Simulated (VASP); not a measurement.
A run of VASP 6.6.1 is set up as follows.

Contents of INCAR:

```
PREC = Accurate
ENCUT = 520
EDIFF = 1E-6
ISMEAR = 0
SIGMA = 0.1
LREAL = False
LASPH = True
NELM = 100
ALGO = Fast
ISIF = 2
LWAVE = False
LCHARG = False
GGA = PE
NBANDS = 16
```

KPOINTS

```
Automatic mesh
0
Gamma
  6 6 6
```

File POSCAR:

```
AlRh
1.0
    3.0021276475      0.0000000000      0.0000000000
    0.0000000000      3.0021276475      0.0000000000
    0.0000000000      0.0000000000      3.0021276475
Al Rh
1 1
Direct
    0.0000000000      0.0000000000      0.0000000000
    0.5000000000      0.5000000000      0.5000000000
```

Potentials or basis: VASP PAW PBE potentials, release 64 (Al, Rh_pv).

Run with:

```bash
$ cat potpaw_PBE.64/Al/POTCAR potpaw_PBE.64/Rh_pv/POTCAR > POTCAR
$ mpirun -np 1 vasp_std > vasp.out
```

Problem. What does it give for the pressure?

Solution. 0.1 GPa.

Problem. Estimate the band gap on the k mesh.

Solution. None (metal or under the smearing width).

The PBE single point behind this (2 atoms in its input) needed 4.7 s of wall time on one MPI rank of Intel Xeon Platinum 8488C (Sapphire Rapids). The host was shared, so the time is rough.
